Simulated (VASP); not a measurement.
# MgHgO2: structure and properties in VASP, part 2 of 5

Wanted: the relaxed cell of MgHgO2 and its properties. The cell is invented: it takes the structure of a Materials Project entry for BaSrO2 (space group 123 there), with some of its atoms replaced by other elements, volume scaled by an estimate. It may not be a known or stable phase.

VASP 6.6.1, plane waves and PAW; the level of theory is named at each step.

So far. Step 2 (Rough relaxation of the start cell): It ends with forces that vanish by symmetry and a pressure of 0.05 GPa. The relaxed cell has a = 3.322, c = 4.688 Å (conventional setting).

## (3) Full relaxation (PBE)

Level of this step: PBE; plane waves and PAW (Hg, Mg, O); invented cell (VASP).

Properties are meant for the cell that this level of theory prefers, so cell and atoms are relaxed first (ISIF = 3) until forces and stress are small; EDIFFG sets the threshold.

INCAR reads:

```
SYSTEM = MgHgO2
PREC = Accurate
ENCUT = 520
EDIFF = 1E-06
NELM = 100
ISMEAR = 0
SIGMA = 0.05
LREAL = .FALSE.
ALGO = Normal
GGA = PE
NBANDS = 19
LORBIT = 11
LWAVE = .FALSE.
LCHARG = .FALSE.
KPAR = 2
IBRION = 2
NSW = 60
ISIF = 3
EDIFFG = -0.01
```

POSCAR reads:

```
MgHgO2
1.0
    3.3224919092      0.0000000000      0.0000000000
    0.0000000000      3.3224919092      0.0000000000
    0.0000000000      0.0000000000      4.6877015719
Hg Mg O
1 1 2
Direct
    0.0000000000      0.0000000000      0.0000000000
    0.5000000000      0.5000000000      0.5000000000
    0.5000000000      0.5000000000      0.0000000000
    0.0000000000      0.0000000000      0.5000000000
```

KPOINTS reads:

```
Automatic mesh
0
Gamma
8 8 6
0 0 0
```

The projector-augmented-wave data sets are Hg, Mg and O (PBE family, release 64).

On the command line:

```
> mpirun -np 2 vasp_std
```

The program printed:

```text
[... set-up lines as in an earlier step ...]
 entering main loop
       N       E                     dE             d eps       ncg     rms          rms(c)
DAV:   1     0.174884467577E+03    0.17488E+03   -0.13973E+04  2352   0.131E+03
DAV:   2    -0.978647643544E+01   -0.18467E+03   -0.17675E+03  2567   0.314E+02
DAV:   3    -0.197608764665E+02   -0.99744E+01   -0.98925E+01  2709   0.773E+01
DAV:   4    -0.198243659974E+02   -0.63490E-01   -0.63461E-01  2461   0.653E+00
DAV:   5    -0.198246457100E+02   -0.27971E-03   -0.27971E-03  2586   0.428E-01    0.147E+01
DAV:   6    -0.164940483352E+02    0.33306E+01   -0.13261E+01  3015   0.459E+01    0.123E+01
DAV:   7    -0.164298269070E+02    0.64221E-01   -0.14190E+00  2319   0.116E+01    0.701E+00
DAV:   8    -0.164035938382E+02    0.26233E-01   -0.31692E-01  2456   0.482E+00    0.116E+00
DAV:   9    -0.163877335909E+02    0.15860E-01   -0.56711E-02  2472   0.202E+00    0.254E-01
DAV:  10    -0.163877333439E+02    0.24702E-06   -0.80335E-03  2392   0.728E-01    0.130E-01
DAV:  11    -0.163877273220E+02    0.60219E-05   -0.47049E-04  2701   0.193E-01    0.503E-02
DAV:  12    -0.163877961352E+02   -0.68813E-04   -0.99418E-05  2334   0.795E-02    0.194E-02
DAV:  13    -0.163877976218E+02   -0.14866E-05   -0.94490E-06  2547   0.278E-02    0.433E-03
DAV:  14    -0.163877977607E+02   -0.13893E-06   -0.13247E-06  1888   0.100E-02
   1 F= -.16387798E+02 E0= -.16386947E+02  d E =-.163878E+02
 curvature:   0.00 expect dE= 0.000E+00 dE for cont linesearch  0.000E+00
 trial: gam= 0.00000 g(F)=  0.000E+00 g(S)=  0.126E-03 ort = 0.000E+00 (trialstep = 0.100E+01)
 search vector abs. value=  0.126E-03
 bond charge predicted
       N       E                     dE             d eps       ncg     rms          rms(c)
DAV:   1    -0.163881659904E+02   -0.36837E-03   -0.15274E-02  2349   0.999E-01    0.120E-01
DAV:   2    -0.163879938159E+02    0.17217E-03   -0.82453E-04  2668   0.205E-01    0.558E-02
DAV:   3    -0.163879375571E+02    0.56259E-04   -0.25312E-04  3071   0.125E-01    0.329E-02
DAV:   4    -0.163879123712E+02    0.25186E-04   -0.87785E-05  2541   0.636E-02    0.126E-02
DAV:   5    -0.163879122447E+02    0.12650E-06   -0.54963E-06  2347   0.200E-02
   2 F= -.16387912E+02 E0= -.16387107E+02  d E =-.114484E-03
 ZBRENT: can't locate minimum, use default step
 trial-energy change:   -0.000114  1 .order   -0.000116   -0.000126   -0.000106
 step:   4.0000(harm=  6.2174)  dis= 0.00000  next Energy=   -16.388190 (dE=-0.392E-03)
 bond charge predicted
       N       E                     dE             d eps       ncg     rms          rms(c)
DAV:   1    -0.163903977048E+02   -0.24853E-02   -0.13772E-01  2346   0.300E+00    0.360E-01
DAV:   2    -0.163888192355E+02    0.15785E-02   -0.73497E-03  2656   0.616E-01    0.164E-01
DAV:   3    -0.163883110046E+02    0.50823E-03   -0.20541E-03  3016   0.362E-01    0.935E-02
DAV:   4    -0.163881023398E+02    0.20866E-03   -0.71495E-04  2503   0.182E-01    0.378E-02
DAV:   5    -0.163881000896E+02    0.22501E-05   -0.57561E-05  2419   0.600E-02    0.216E-02
DAV:   6    -0.163880991324E+02    0.95722E-06   -0.32999E-06  1697   0.156E-02
   3 F= -.16388099E+02 E0= -.16387398E+02  d E =-.301372E-03
 curvature:  -2.55 expect dE=-0.435E-04 dE for cont linesearch -0.108E-04
 trial: gam=-0.04793 g(F)=  0.520E-64 g(S)=  0.171E-04 ort = 0.231E-04 (trialstep = 0.160E+01)
 search vector abs. value=  0.152E-04
 reached required accuracy - stopping structural energy minimisation
```

Run time: 33 s. Hardware: 2 MPI ranks of AMD EPYC 9R14 (Zen 4), shared host; peak memory 0.38 GiB.

OUTCAR, selected parts (step 3):

```text
  LATTYP: Found a simple tetragonal cell.
 ALAT       =     3.3224919092
 C/A-ratio  =     1.4108993189

The static configuration has the point symmetry D_4h.

 Found     60 irreducible k-points:

   k-points           NKPTS =     60   k-points in BZ     NKDIM =     60   number of bands    NBANDS=     19

   dimension x,y,z NGX =    28 NGY =   28 NGZ =   36
   dimension x,y,z NGXF=    56 NGYF=   56 NGZF=   72

   ENCUT  =  520.0 eV  38.22 Ry    6.18 a.u.   6.18  6.18  8.72*2*pi/ulx,y,z

   NELECT =      26.0000    total number of electrons

 E-fermi :   3.4151

 k-point     1 :       0.0000    0.0000    0.0000
  band No.  band energies     occupation
    ...
     10       0.1983      2.00000
     11       1.1466      2.00000
     12       1.2015      2.00000
     13       1.2015      2.00000
     14       1.6420      2.00000
     15       6.9340      0.00000
     16      11.2504      0.00000
     17      11.6487      0.00000
     18      15.9149      0.00000
     19      15.9149      0.00000

 k-point     2 :       0.1250    0.0000    0.0000
  band No.  band energies     occupation
    ...
     10       0.3754      2.00000
     11       0.5265      2.00000
     12       1.1375      2.00000
     13       1.4214      2.00000
     14       2.8664      2.00000
     15       7.3395      0.00000
     16      11.2220      0.00000
     17      11.5287      0.00000
     18      15.7302      0.00000
     19      15.7642      0.00000

  Total        0.0266041      0.0266041      0.0012313      0.0000000      0.0000000     -0.0000000
  in kB        0.8241443      0.8241443      0.0381424      0.0000000      0.0000000     -0.0000000
  external PRESSURE =       0.5621437 kB  Pullay stress =       0.0000000 kB

  energy-cutoff  :      520.00
  volume of cell :       51.72
      direct lattice vectors                 reciprocal lattice vectors
     3.328591761  0.000000000 -0.000000000     0.300427349  0.000000000 -0.000000000
     0.000000000  3.328591761  0.000000000     0.000000000  0.300427349  0.000000000
     0.000000000  0.000000000  4.668047726     0.000000000  0.000000000  0.214222317

 POSITION                                       TOTAL-FORCE (eV/Angst)
 -----------------------------------------------------------------------------------
      0.00000      0.00000      0.00000         0.000000      0.000000      0.000000
      1.66430      1.66430      2.33402        -0.000000      0.000000      0.000000
      1.66430      1.66430     -0.00000        -0.000000      0.000000      0.000000
      0.00000      0.00000      2.33402         0.000000      0.000000      0.000000
 -----------------------------------------------------------------------------------
    total drift:                                0.000000      0.000000     -0.000000

  FREE ENERGIE OF THE ION-ELECTRON SYSTEM (eV)
  ---------------------------------------------------
  free  energy   TOTEN  =       -16.3880991324 eV

  energy  without entropy=      -16.3866974922  energy(sigma->0) =      -16.38739831

 total charge
# of ion       s       p       d       tot
------------------------------------------
    1        0.574   0.351   9.520  10.444
    2        0.117   0.099   0.035   0.251
    3        1.585   3.333   0.000   4.919
    4        1.566   3.363   0.000   4.929
--------------------------------------------------
tot          3.842   7.146   9.555  20.543

[... 2 parts as in an earlier step ...]

[... 7 further parts left out ...]
```

CONTCAR:

```
MgHgO2
   1.00000000000000
     3.3285917608515465    0.0000000000000000   -0.0000000000000000
     0.0000000000000000    3.3285917608515465    0.0000000000000000
     0.0000000000000000    0.0000000000000000    4.6680477260847990
  Hg              Mg              O
     1     1     2
Direct
     0.0000000000000000    0.0000000000000000    0.0000000000000000
     0.5000000000000000    0.5000000000000000    0.5000000000000000
     0.5000000000000000    0.5000000000000000    0.0000000000000000
     0.0000000000000000    0.0000000000000000    0.5000000000000000
```

Step by step:

```
step  energy less that of the first step (eV)  largest force (eV/Å)  pressure (GPa)  volume (Å³)
   1                                   0.0000                0.0000           -0.01        51.75
   2                                  -0.0001                0.0000            0.00        51.74
   3                                  -0.0003                0.0000            0.06        51.72
```

```
conventional cell, symmetrised  before  after  change
                         a (Å)   3.322  3.329  +0.2 %
                         b (Å)   3.322  3.329  +0.2 %
                         c (Å)   4.688  4.668  -0.4 %
              volume (Å³/atom)   12.94  12.93  -0.1 %
```

The relaxed structure:

```xyz
4
Lattice="3.3286 0.0000 0.0000 0.0000 3.3286 0.0000 0.0000 0.0000 4.6680" Properties=species:S:1:pos:R:3 pbc="T T T"
Hg    0.0000    0.0000    0.0000
Mg    1.6643    1.6643    2.3340
O     1.6643    1.6643    0.0000
O     0.0000    0.0000    2.3340
```

Numbers from this step:

| Item | Value |
| --- | --- |
| irreducible k points | 60 |
| Fermi energy | 3.415 eV |
| pressure | 0.05621 GPa |
| SCF cycles over all ionic steps | 25 |

It ends with forces that vanish by symmetry and a pressure of 0.06 GPa.

## (4) Single point with fields (PBE)

A single point on the relaxed cell gives a clean self-consistent state, with density, ELF and potential written out.

Changes to INCAR since step 3:

```diff
@@ -13,7 +13,5 @@
 LWAVE = .FALSE.
-LCHARG = .FALSE.
-KPAR = 2
-IBRION = 2
-NSW = 60
-ISIF = 3
-EDIFFG = -0.01
+LCHARG = .TRUE.
+ISIF = 2
+LELF = .TRUE.
+LVHAR = .TRUE.
```

POSCAR reads:

```
MgHgO2
1.0
    3.3285917609      0.0000000000      0.0000000000
    0.0000000000      3.3285917609      0.0000000000
    0.0000000000      0.0000000000      4.6680477261
Hg Mg O
1 1 2
Direct
    0.0000000000      0.0000000000      0.0000000000
    0.5000000000      0.5000000000      0.5000000000
    0.5000000000      0.5000000000      0.0000000000
    0.0000000000      0.0000000000      0.5000000000
```

KPOINTS is that of step 3.

On the command line:

```
> mpirun -np 2 vasp_std
```

The program printed:

```text
[banner, memory and clock lines left out]
running    2 mpi-ranks, on    1 nodes
 distrk:  each k-point on    2 cores,    1 groups
 distr:  one band on    1 cores,    2 groups

 POSCAR found type information on POSCAR HgMgO
 POSCAR found :  3 types and       4 ions
 LDA part: xc-table for (Slater+PW92), standard interpolation
|                                                                             |
|           W    W    AA    RRRRR   N    N  II  N    N   GGGG   !!!           |
|           W    W   A  A   R    R  NN   N  II  NN   N  G    G  !!!           |
|           W    W  A    A  R    R  N N  N  II  N N  N  G       !!!           |
|           W WW W  AAAAAA  RRRRR   N  N N  II  N  N N  G  GGG   !            |
|           WW  WW  A    A  R   R   N   NN  II  N   NN  G    G                |
|           W    W  A    A  R    R  N    N  II  N    N   GGGG   !!!           |
|                                                                             |
|     The number of bands has been changed from the values supplied in        |
|     The orbitals not found in the WAVECAR file will be initialized with     |
|     random numbers, which is usually adequate. For correlated               |
|     calculations, however, you should redo the groundstate calculation.     |
|     I found NBANDS = 19. Now, NBANDS = 20.                                  |
|                                                                             |

 POSCAR, INCAR and KPOINTS ok, starting setup
 FFT: planning ... GRIDC
 FFT: planning ... GRID_SOFT
 FFT: planning ... GRID
 WAVECAR not read
 entering main loop
       N       E                     dE             d eps       ncg     rms          rms(c)
DAV:   1     0.175005494576E+03    0.17501E+03   -0.13679E+04  2424   0.124E+03
DAV:   2    -0.967521839609E+01   -0.18468E+03   -0.17593E+03  2684   0.301E+02
DAV:   3    -0.197617374262E+02   -0.10087E+02   -0.10010E+02  2764   0.749E+01
DAV:   4    -0.198213260780E+02   -0.59589E-01   -0.59572E-01  2592   0.622E+00
DAV:   5    -0.198215746191E+02   -0.24854E-03   -0.24852E-03  2796   0.392E-01    0.148E+01
DAV:   6    -0.164903665085E+02    0.33312E+01   -0.12200E+01  3208   0.436E+01    0.123E+01
DAV:   7    -0.164298678317E+02    0.60499E-01   -0.14274E+00  2436   0.111E+01    0.701E+00
DAV:   8    -0.164025458972E+02    0.27322E-01   -0.29835E-01  2576   0.452E+00    0.112E+00
DAV:   9    -0.163877203626E+02    0.14826E-01   -0.47265E-02  2712   0.183E+00    0.207E-01
DAV:  10    -0.163879778729E+02   -0.25751E-03   -0.63928E-03  2596   0.680E-01    0.881E-02
DAV:  11    -0.163880068596E+02   -0.28987E-04   -0.17055E-04  2836   0.107E-01    0.478E-02
DAV:  12    -0.163880581373E+02   -0.51278E-04   -0.77298E-05  2556   0.770E-02    0.216E-02
DAV:  13    -0.163880606057E+02   -0.24684E-05   -0.87715E-06  2892   0.413E-02    0.586E-03
DAV:  14    -0.163880608836E+02   -0.27796E-06   -0.12045E-06  1540   0.847E-03
   1 F= -.16388061E+02 E0= -.16387360E+02  d E =-.140245E-02
```

Elapsed: 20 s, on 2 MPI ranks; peak memory 0.31 GiB.

From OUTCAR (step 4):

```text
  LATTYP: Found a simple tetragonal cell.
 ALAT       =     3.3285917609
 C/A-ratio  =     1.4024092053

The static configuration has the point symmetry D_4h.

 Found     60 irreducible k-points:

   k-points           NKPTS =     60   k-points in BZ     NKDIM =     60   number of bands    NBANDS=     20

   ENCUT  =  520.0 eV  38.22 Ry    6.18 a.u.   6.19  6.19  8.68*2*pi/ulx,y,z

   NELECT =      26.0000    total number of electrons

 E-fermi :   3.4154

 k-point     1 :       0.0000    0.0000    0.0000
  band No.  band energies     occupation
    ...
     10       0.1985      2.00000
     11       1.1469      2.00000
     12       1.2015      2.00000
     13       1.2015      2.00000
     14       1.6421      2.00000
     15       6.9340      0.00000
     16      11.2504      0.00000
     17      11.6484      0.00000
     18      15.9149      0.00000
     19      15.9149      0.00000
    ...

 k-point     2 :       0.1250    0.0000    0.0000
  band No.  band energies     occupation
    ...
     10       0.3752      2.00000
     11       0.5265      2.00000
     12       1.1379      2.00000
     13       1.4216      2.00000
     14       2.8666      2.00000
     15       7.3394      0.00000
     16      11.2220      0.00000
     17      11.5285      0.00000
     18      15.7263      0.00000
     19      15.7495      0.00000
    ...

  Total        0.0177247      0.0177247     -0.0049381      0.0000000      0.0000000     -0.0000000
  in kB        0.5490769      0.5490769     -0.1529716      0.0000000      0.0000000     -0.0000000
  external PRESSURE =       0.3150607 kB  Pullay stress =       0.0000000 kB

  energy-cutoff  :      520.00
  volume of cell :       51.72
      direct lattice vectors                 reciprocal lattice vectors
     3.328591761  0.000000000  0.000000000     0.300427349  0.000000000  0.000000000
     0.000000000  3.328591761  0.000000000     0.000000000  0.300427349  0.000000000
     0.000000000  0.000000000  4.668047726     0.000000000  0.000000000  0.214222317

 POSITION                                       TOTAL-FORCE (eV/Angst)
 -----------------------------------------------------------------------------------
      0.00000      0.00000      0.00000         0.000000      0.000000      0.000000
      1.66430      1.66430      2.33402         0.000000      0.000000      0.000000
      1.66430      1.66430      0.00000         0.000000      0.000000      0.000000
      0.00000      0.00000      2.33402         0.000000      0.000000      0.000000
 -----------------------------------------------------------------------------------
    total drift:                                0.000000      0.000000     -0.000000

  FREE ENERGIE OF THE ION-ELECTRON SYSTEM (eV)
  ---------------------------------------------------
  free  energy   TOTEN  =       -16.3880608836 eV

  energy  without entropy=      -16.3866584377  energy(sigma->0) =      -16.38735966

[... 4 parts as in an earlier step ...]

[... 6 further parts left out ...]
```

This step gave:

```
electronic steps : 14
bands            : 20
pressure         : 0.03151 GPa
```

Valence electrons inside each PAW sphere by angular momentum. Sphere charges, by row:

```
atom  s (e)  p (e)  d (e)  tot (e)
 Hg1  0.574  0.351   9.52    10.44
 Mg2  0.117  0.099  0.035    0.251
  O3  1.585  3.333      0    4.919
  O4  1.566  3.363      0    4.929
```

ELF in the ac plane at fractional y = 0.000, with atoms of Hg and O within 0.2 Å of it. It is the smooth field of the valence electrons, not physical close to the nuclei.

Ten even steps from '0' (0.00) to '9' (0.84), each cell a mean:
```
00013321001233100
00124321001234210
22333211001123332
33332110000112333
22211100000011122
55432110000112345
88875421001245788
88998641001468998
56999752002579996
46999752002579996
78998741001478998
99986421001246899
65543210000123455
22221100000011222
33222110000112223
33333211001123333
01134321001234311
00013321001233100
10013421001243100
```
Columns run along a (3.3 Å), rows up along c (4.7 Å). Atoms in or near the plane, at fractional coordinates: Hg at (0.00, 0.00), O at (0.00, 0.50).

Valence density in the ac plane at fractional y = 0.000, with atoms of Hg and O within 0.2 Å of it. It is the smooth field of the valence electrons, not physical close to the nuclei.

Ten even steps from '_' (0.0 e/Å³) to '@' (7.5 e/Å³), each cell a mean:
```
****==--..________________..--==**
====--::..________________..::--==
::::::..____________________..::::
....____________________________..
__________________________________
__________________________________
::....________________________....
++==::..____________________..::==
@@%%++::____________________::++%%
@@%%++::____________________::++%%
**++--..____________________..--++
::::..________________________..::
__________________________________
__________________________________
__________________________________
::::....____________________....::
====--::..________________..::--==
**++==--..________________..--==++
##**++--::________________::--++**
```
Columns run along a (3.3 Å), rows up along c (4.7 Å). Atoms in or near the plane, at fractional coordinates: Hg at (0.00, 0.00), O at (0.00, 0.50).

Electrostatic potential energy in the ac plane at fractional y = 0.000, with atoms of Hg and O within 0.2 Å of it. With pseudopotentials it is smooth inside the atoms' cores, unlike the true potential.

Ten even steps from '0' (-46 eV) to '9' (3 eV), each cell a mean:
```
44456789999876544
55567899999987655
66677899999987766
77788999999998877
88999999999999998
99999999999999999
67899999999999987
00489999999999840
00069999999999600
00069999999999600
00389999999999830
56899999999999986
99999999999999999
99999999999999999
77889999999999887
66678899999988766
55567899999987655
44556789999876554
44456789999876544
```
Columns run along a (3.3 Å; values clipped at the 3rd and 97th percentile), rows up along c (4.7 Å). Atoms in or near the plane, at fractional coordinates: Hg at (0.00, 0.00), O at (0.00, 0.50).

In this run the pressure is 0.03 GPa, small enough to go on.

[end of part 2 of 5]

[Lines on the potential files, build, host, timing and source positions are cut from VASP's logs without a mark.]

[Logs are printed without paths, hosts, clocks, repeated set-up lines and the standing remarks that a program may print on its own settings, such as how far it seeks lower states.]

[Hosts, paths, dates, database ids (printed as entryN), source tags and the programs' standing remarks are cut or masked in the printed files.]

[A measured line is paired with the nearest computed mode of its activity, which favours agreement.]

[In band tables of VASP the shares of atoms and orbitals are scaled to a sum of 1 inside the atoms' spheres.]
